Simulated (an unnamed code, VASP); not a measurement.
**One calculation of SnAs, two programs**

```
CELL_PARAMETERS angstrom
0.00000 2.84050 2.84050
2.84050 0.00000 2.84050
2.84050 2.84050 0.00000
ATOMIC_POSITIONS crystal
Sn 0.00000 0.00000 0.00000
As 0.50000 0.50000 0.50000
```

Alike in both runs: task single point; functional PBEsol; k mesh 8 × 8 × 8; occupations gaussian, width 0.1 eV; no spin polarisation.

|  | VASP | unnamed code |
| --- | --- | --- |
| version | VASP 6.6.1 | unnamed code |
| potentials or method | VASP PAW PBE potentials, release 64 (Sn_d, As), cutoff 500 eV | scalar-relativistic, plane waves, PAW |
| valence electrons in the cell | 19 | 29 |

|  | VASP | unnamed code | unnamed code less VASP |
| --- | --- | --- | --- |
| gap on the k mesh at the Fermi level (eV) | none | none | - |
| pressure (GPa) | 1.4 | 1.4 | -0.09 |

VASP's potentials were made for PBE, not for PBEsol. A gap of «none» marks a metal or a gap that the smearing closes. With one functional, cell and mesh, what is left measures potentials, basis and numerics. VASP's potentials hold 19 valence electrons a cell and the unnamed code's 29, so a difference there can come from the potentials and not from the codes.

Cost of the runs:

|  | VASP | unnamed code |
| --- | --- | --- |
| wall time | not given | 3.2 s |
| run on | 1 core | 1 thread |
| processor | Intel Xeon 8259CL | Arm Neoverse N1 |
| launch command | `mpirun -np 1 vasp_std > vasp.out` | `dft run input.yaml --threads 1 --pin off --max-ram 3072MiB --backend cpu --events-out ev --progress --plain --runs-dir out` |

Each run was timed once on a host shared with other jobs, which can slow it. A run may also have computed things that aren't shown. The unnamed code was a development build. These times show the scale of the cost.
